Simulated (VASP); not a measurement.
# PbIF (P4/nmm) in VASP: single point with PBEsol

Aim: the single point of PbIF with PBEsol.

Program: VASP 6.6.1. These are calculated values, not measurements. Logs are shortened: lines on timing, memory, paths and dates and some standing lists are left out, and cuts for length are marked.

**1. The cell of the first run**

Symmetry: P4/nmm, No. 129, tetragonal system. The conventional cell has a = 4.237 Å, b = 4.237 Å, c = 8.800 Å, α = 90.00°, β = 90.00°, γ = 90.00°. Pb (site symmetry 4mm) has 4 F at 2.56 Å and 4 I at 3.36 Å within 3.4 Å. Within 4.5 Å of I (site symmetry 4mm) lie 6 Pb at 3.36 to 4.41 Å and 4 F at 3.64 Å and 8 I at 4.15 to 4.24 Å. F (site symmetry -4m2) has 4 Pb at 2.56 Å and 4 F at 3.00 Å within 3.4 Å.

**2. Single point, PBEsol**

Input file INCAR:

```
PREC = Accurate
ENCUT = 520
EDIFF = 1E-6
ISMEAR = -1
SIGMA = 0.05
LREAL = F
LASPH = T
NELM = 80
ALGO = Normal
ISIF = 2
LWAVE = F
LCHARG = F
GGA = PS
NBANDS = 37
```

Input file KPOINTS:

```
regular mesh
0
Gamma
  4 4 2
```

Input file POSCAR:

```
PbIF
1.0
    4.2374000000      0.0000000000      0.0000000000
    0.0000000000      4.2374000000      0.0000000000
    0.0000000000      0.0000000000      8.8000000000
Pb I F
2 2 2
Direct
    0.5000000000      0.0000000000      0.1639200000
    0.0000000000      0.5000000000      0.8360800000
    0.5000000000      0.0000000000      0.6629700000
    0.0000000000      0.5000000000      0.3370300000
    0.0000000000      0.0000000000      0.0000000000
    0.5000000000      0.5000000000      0.0000000000
```

Potentials or basis: VASP PAW PBE potentials, release 64 (Pb_d, I, F).

Run with:

```
> cat potpaw_PBE.64/Pb_d/POTCAR potpaw_PBE.64/I/POTCAR potpaw_PBE.64/F/POTCAR > POTCAR
> mpirun -np 1 vasp_std > vasp.out
```

OUTCAR:

```text
PREC = Accurate
   ENCUT = 520
   EDIFF = 1E-6
   ISMEAR = -1
   LREAL = F
   LASPH = T
   NELM = 80
   ISIF = 2
   GGA = PS

 ion  position               nearest neighbor table
   1  0.500  0.000  0.164-   5 2.56   6 2.56   6 2.56   5 2.56   4 3.36   4 3.36   4 3.36   4 3.36

   2  0.000  0.500  0.836-   5 2.56   6 2.56   5 2.56   6 2.56   3 3.36   3 3.36   3 3.36   3 3.36

   3  0.500  0.000  0.663-   2 3.36   2 3.36   2 3.36   2 3.36
   4  0.000  0.500  0.337-   1 3.36   1 3.36   1 3.36   1 3.36
   5  0.000  0.000  0.000-   1 2.56   2 2.56   2 2.56   1 2.56
   6  0.500  0.500  0.000-   1 2.56   2 2.56   1 2.56   2 2.56

  LATTYP: Found a simple tetragonal cell.
 ALAT       =     4.2374000000
 C/A-ratio  =     2.0767451739

  Lattice vectors:

 A1 = (   4.2374000000,   0.0000000000,   0.0000000000)
 A2 = (   0.0000000000,   4.2374000000,   0.0000000000)
 A3 = (   0.0000000000,   0.0000000000,   8.8000000000)

Analysis of symmetry for initial positions (statically):
=====================================================================
 Subroutine PRICEL returns:
 Original cell was already a primitive cell.

 Routine SETGRP: Setting up the symmetry group for a
 simple tetragonal supercell.

 Subroutine GETGRP returns: Found 16 space group operations
 (whereof  8 operations were pure point group operations)
 out of a pool of 16 trial point group operations.

The static configuration has the point symmetry D_2d.
 The point group associated with its full space group is D_4h.

Analysis of symmetry for dynamics (positions and initial velocities):
=====================================================================
 Subroutine PRICEL returns:
 Original cell was already a primitive cell.

 Routine SETGRP: Setting up the symmetry group for a
 simple tetragonal supercell.

 Subroutine GETGRP returns: Found 16 space group operations
 (whereof  8 operations were pure point group operations)
 out of a pool of 16 trial point group operations.

The dynamic configuration has the point symmetry D_2d.
 The point group associated with its full space group is D_4h.

 Subroutine INISYM returns: Found 16 space group operations
 (whereof  8 operations are pure point group operations),
 and found     1 'primitive' translations

----------------------------------------------------------------------------------------

                                     Primitive cell

  volume of cell :     158.0089

  direct lattice vectors                    reciprocal lattice vectors
     4.237400000  0.000000000  0.000000000     0.235993770  0.000000000  0.000000000
     0.000000000  4.237400000  0.000000000     0.000000000  0.235993770  0.000000000
     0.000000000  0.000000000  8.800000000     0.000000000  0.000000000  0.113636364

  length of vectors
     4.237400000  4.237400000  8.800000000     0.235993770  0.235993770  0.113636364

  position of ions in fractional coordinates (direct lattice)
     0.500000000  0.000000000  0.163920000
     0.000000000  0.500000000  0.836080000
     0.500000000  0.000000000  0.662970000
     0.000000000  0.500000000  0.337030000
     0.000000000  0.000000000  0.000000000
     0.500000000  0.500000000  0.000000000

  ion indices of the primitive-cell ions
   primitive index   ion index
                 1           1
                 2           2
                 3           3
                 4           4
                 5           5
                 6           6

----------------------------------------------------------------------------------------

 KPOINTS: regular mesh

Automatic generation of k-mesh.
 Grid dimensions read from file:
 generate k-points for:    4    4    2

 Generating k-lattice:

  Cartesian coordinates                     Fractional coordinates (reciprocal lattice)
     0.058998442  0.000000000  0.000000000     0.250000000  0.000000000  0.000000000
     0.000000000  0.058998442  0.000000000     0.000000000  0.250000000  0.000000000
     0.000000000  0.000000000  0.056818182     0.000000000  0.000000000  0.500000000

  Length of vectors
     0.058998442  0.058998442  0.056818182

  Shift w.r.t. Gamma in fractional coordinates (k-lattice)
     0.000000000  0.000000000  0.000000000

 Subroutine IBZKPT returns following result:
 ===========================================

 Found     12 irreducible k-points:

 Following reciprocal coordinates:
            Coordinates               Weight
  0.000000  0.000000  0.000000      1.000000
  0.250000  0.000000  0.000000      4.000000
  0.500000  0.000000  0.000000      2.000000
  0.250000  0.250000  0.000000      4.000000
  0.500000  0.250000  0.000000      4.000000
  0.500000  0.500000  0.000000      1.000000
  0.000000  0.000000  0.500000      1.000000
  0.250000  0.000000  0.500000      4.000000
  0.500000  0.000000  0.500000      2.000000
  0.250000  0.250000  0.500000      4.000000
  0.500000  0.250000  0.500000      4.000000
  0.500000  0.500000  0.500000      1.000000
   k-points           NKPTS =     12   k-points in BZ     NKDIM =     12   number of bands    NBANDS=     37
   number of dos      NEDOS =    301   number of ions     NIONS =      6
   total plane-waves  NPLWV =  71680
   dimension x,y,z NGX =    32 NGY =   32 NGZ =   70
   dimension x,y,z NGXF=    64 NGYF=   64 NGZF=  140
   ions per type =               2   2   2
   NGX,Y,Z   is equivalent  to a cutoff of  12.55, 12.55, 13.22 a.u.
   NGXF,Y,Z  is equivalent  to a cutoff of  25.11, 25.11, 26.45 a.u.
 SYSTEM =  unknown system
   PREC   = accura    normal or accurate (medium, high low for compatibility)
   ISTART =      0    job   : 0-new  1-cont  2-samecut
   ICHARG =      2    charge: 1-file 2-atom 10-const
   ISPIN  =      1    spin polarized calculation?
   LNONCOLLINEAR =      F non collinear calculations
   LSORBIT =      F    spin-orbit coupling
   LASPH  =      T    aspherical Exc in radial PAW
   ENCUT  =  520.0 eV  38.22 Ry    6.18 a.u.   7.88  7.88 16.36*2*pi/ulx,y,z
   NELM   =     80;   NELMIN=  2; NELMDL= -5     # of ELM steps
   EDIFF  = 0.1E-05   stopping-criterion for ELM
   LREAL  =      F    real-space projection
   EDIFFG = 0.1E-04   stopping-criterion for IOM
   NSW    =      0    number of steps for IOM
   IBRION =     -1    ionic relax: 0-MD 1-quasi-New 2-CG
   NFREE  =      0    steps in history (QN), initial steepest desc. (CG)
   ISIF   =      2    stress and relaxation
   ISYM   =      2    0-nonsym 1-usesym 2-fastsym
   POTIM  = 0.5000    time-step for ionic-motion
   TEBEG  =    0.0;   TEEND  =   0.0 temperature during run
   PSTRESS=    0.0 pullay stress
   NELECT =      56.0000    total number of electrons
   NUPDOWN=      -1.0000    fix difference up-down
   EMIN   =  10.00;   EMAX   =-10.00  energy-range for DOS
   EFERMI =   0.00;   METHOD = LEGACY
   ISMEAR =    -1;   SIGMA  =   0.05  broadening in eV -4-tet -1-fermi 0-gaus
   EFERMI_NEDOS =   21; number of points for ismear=-14 and -15
   IALGO  =     38    algorithm
   IMIX   =      4    mixing-type and parameters
     AMIX     =   0.40;   BMIX     =  1.00
     AMIX_MAG =   1.60;   BMIX_MAG =  1.00
  volume/ion in A,a.u.               =      26.33       177.72
  Fermi-wavevector in a.u.,A,eV,Ry     =   1.158538  2.189319 18.261882  1.342210
  Thomas-Fermi vector in A             =   2.295139
   LORBIT       =      0    0 simple, 1 ext, 2 COOP (PROOUT), +10 PAW based schemes
   GGA     = PS    functional components
   LHFCALC =     F    Hartree Fock is set to
   AEXX    =    0.0000 exact exchange contribution
   IVDW    =     0    specifies the selected vdW correction
   LEPSILON=     F    determine dielectric tensor
   LRPA    =     F    only Hartree local field effects (RPA)
 non-spin polarized calculation
  energy-cutoff  :      520.00
  volume of cell :      158.01
 maximum number of plane-waves:      4280
 NGX is ok and might be reduce to    32
   NGX = 15   NGY = 15   NGZ = 33

 number of electron      55.9999990 magnetization

 Free energy of the ion-electron system (eV)
  ---------------------------------------------------
  ext. energy  EPLUGINS =         0.00000000
  ---------------------------------------------------
  free energy    TOTEN  =       -24.27291725 eV

  energy without entropy =      -24.27291725  energy(sigma->0) =      -24.27291725

 E-fermi :   4.6150     XC(G=0):  -9.4190

 val. band max:        3.7914449732   @ k =   0.0000   0.0000   0.5000
 cond. band min:       5.4378687327   @ k =   0.0000   0.0000   0.5000
 fundamental gap:      1.6464237595
 Fermi energy:         4.6149541254

 k-point     1 :       0.0000    0.0000    0.0000
  band No.  band energies     occupation
      1     -18.7560      2.00000
      2     -18.4090      2.00000
      3     -12.3566      2.00000
      4     -12.3516      2.00000
      5     -12.3516      2.00000
      6     -12.3322      2.00000
[... 29 lines left out ...]
     36      10.3572      0.00000
     37      11.1116      0.00000

 k-point     2 :       0.2500    0.0000    0.0000
  band No.  band energies     occupation
      1     -18.7023      2.00000
      2     -18.4569      2.00000
      3     -12.3545      2.00000
      4     -12.3457      2.00000
      5     -12.3349      2.00000
      6     -12.3343      2.00000
[... 29 lines left out ...]
     36      10.9053      0.00000
     37      11.6021      0.00000

 k-point     3 :       0.5000    0.0000    0.0000
  band No.  band energies     occupation
      1     -18.5769      2.00000
      2     -18.5769      2.00000
      3     -12.3446      2.00000
      4     -12.3446      2.00000
      5     -12.3333      2.00000
      6     -12.3333      2.00000
[... 29 lines left out ...]
     36      10.8607      0.00000
     37      11.5398      0.00000

 k-point     4 :       0.2500    0.2500    0.0000
  band No.  band energies     occupation
      1     -18.6623      2.00000
      2     -18.4890      2.00000
      3     -12.3457      2.00000
      4     -12.3314      2.00000
      5     -12.3269      2.00000
      6     -12.3251      2.00000
[... 29 lines left out ...]
     36      11.2192      0.00000
     37      11.6800      0.00000

 k-point     5 :       0.5000    0.2500    0.0000
  band No.  band energies     occupation
      1     -18.5716      2.00000
      2     -18.5716      2.00000
      3     -12.3333      2.00000
      4     -12.3333      2.00000
      5     -12.3189      2.00000
      6     -12.3189      2.00000
[... 29 lines left out ...]
     36      11.3342      0.00000
     37      12.0354      0.00000

 k-point     6 :       0.5000    0.5000    0.0000
  band No.  band energies     occupation
      1     -18.5666      2.00000
      2     -18.5666      2.00000
      3     -12.3353      2.00000
      4     -12.3353      2.00000
      5     -12.3090      2.00000
      6     -12.3090      2.00000
[... 29 lines left out ...]
     36      11.4640      0.00000
     37      12.8096      0.00000

 k-point     7 :       0.0000    0.0000    0.5000
  band No.  band energies     occupation
      1     -18.7558      2.00000
      2     -18.4093      2.00000
      3     -12.3563      2.00000
      4     -12.3515      2.00000
      5     -12.3515      2.00000
      6     -12.3324      2.00000
[... 29 lines left out ...]
     36      10.0920      0.00000
     37      12.2125      0.00000

 k-point     8 :       0.2500    0.0000    0.5000
  band No.  band energies     occupation
      1     -18.7022      2.00000
      2     -18.4569      2.00000
      3     -12.3549      2.00000
      4     -12.3456      2.00000
      5     -12.3351      2.00000
      6     -12.3337      2.00000
[... 29 lines left out ...]
     36      11.6290      0.00000
     37      11.8009      0.00000

 k-point     9 :       0.5000    0.0000    0.5000
  band No.  band energies     occupation
      1     -18.5769      2.00000
      2     -18.5769      2.00000
      3     -12.3450      2.00000
      4     -12.3450      2.00000
      5     -12.3333      2.00000
      6     -12.3333      2.00000
[... 29 lines left out ...]
     36      11.6208      0.00000
     37      12.0021      0.00000

 k-point    10 :       0.2500    0.2500    0.5000
  band No.  band energies     occupation
      1     -18.6624      2.00000
      2     -18.4889      2.00000
      3     -12.3461      2.00000
      4     -12.3312      2.00000
      5     -12.3265      2.00000
      6     -12.3251      2.00000
[... 29 lines left out ...]
     36      11.7198      0.00000
     37      12.2505      0.00000

 k-point    11 :       0.5000    0.2500    0.5000
  band No.  band energies     occupation
      1     -18.5717      2.00000
      2     -18.5717      2.00000
      3     -12.3332      2.00000
      4     -12.3332      2.00000
      5     -12.3191      2.00000
      6     -12.3191      2.00000
[... 29 lines left out ...]
     36      11.7583      0.00000
     37      12.7933      0.00000

 k-point    12 :       0.5000    0.5000    0.5000
  band No.  band energies     occupation
      1     -18.5665      2.00000
      2     -18.5665      2.00000
      3     -12.3344      2.00000
      4     -12.3344      2.00000
      5     -12.3091      2.00000
      6     -12.3091      2.00000
[... 29 lines left out ...]
     36      12.9986      0.00000
     37      13.2321      0.00000

------------------------ aborting loop because EDIFF is reached ----------------------------------------

  FORCE on cell =-STRESS in cart. coord.  units (eV):
  Direction    XX          YY          ZZ          XY          YZ          ZX
  --------------------------------------------------------------------------------------
  -------------------------------------------------------------------------------------
  Total       -1.2792783     -1.2792783     -0.6397259      0.0000000     -0.0000000      0.0000000
  in kB      -12.9716140    -12.9716140     -6.4866864      0.0000000     -0.0000000      0.0000000
  external PRESSURE =     -10.8099715 kB  Pullay stress =       0.0000000 kB

 VOLUME and BASIS-vectors are now :
 -----------------------------------------------------------------------------
  energy-cutoff  :      520.00
  volume of cell :      158.01
      direct lattice vectors                 reciprocal lattice vectors
     4.237400000  0.000000000  0.000000000     0.235993770  0.000000000  0.000000000
     0.000000000  4.237400000  0.000000000     0.000000000  0.235993770  0.000000000
     0.000000000  0.000000000  8.800000000     0.000000000  0.000000000  0.113636364

 POSITION                                       TOTAL-FORCE (eV/Angst)
 -----------------------------------------------------------------------------------
      2.11870      0.00000      1.44250         0.000000      0.000000     -0.053883
      0.00000      2.11870      7.35750         0.000000      0.000000      0.053883
      2.11870      0.00000      5.83414         0.000000      0.000000      0.060501
      0.00000      2.11870      2.96586        -0.000000     -0.000000     -0.060501
      0.00000      0.00000      0.00000         0.000000      0.000000      0.000000
      2.11870      2.11870      0.00000         0.000000     -0.000000      0.000000
 -----------------------------------------------------------------------------------
    total drift:                                0.000000     -0.000000      0.000000

  FREE ENERGIE OF THE ION-ELECTRON SYSTEM (eV)
  ---------------------------------------------------
  free  energy   TOTEN  =       -24.2729172542 eV

  energy  without entropy=      -24.2729172464  energy(sigma->0) =      -24.27291725
```

Wall time 2.5 min (1 thread of AMD EPYC 7R13, shared host); peak memory 0.25 GiB.

Results:

```yaml
Free_energy: -24.2729 eV
Pressure: -1.1 GPa
Largest_force: 0.061 eV/Å
Band_gap_on_the_k_mesh: 1.65 eV
```

Forces on the atoms (eV/Å):
```
Pb   0.000  0.000 -0.054
Pb   0.000  0.000  0.054
I    0.000  0.000  0.061
I    0.000  0.000 -0.061
F    0.000  0.000  0.000
F    0.000  0.000  0.000
```

Caveat: the PAW data sets were made with another functional, which shifts forces and pressure a little; spin-orbit coupling is left out, which moves the levels of the heavy elements; this functional lacks dispersion, which binds layers or chains, so the pressure and a relaxed spacing across them are unreliable.
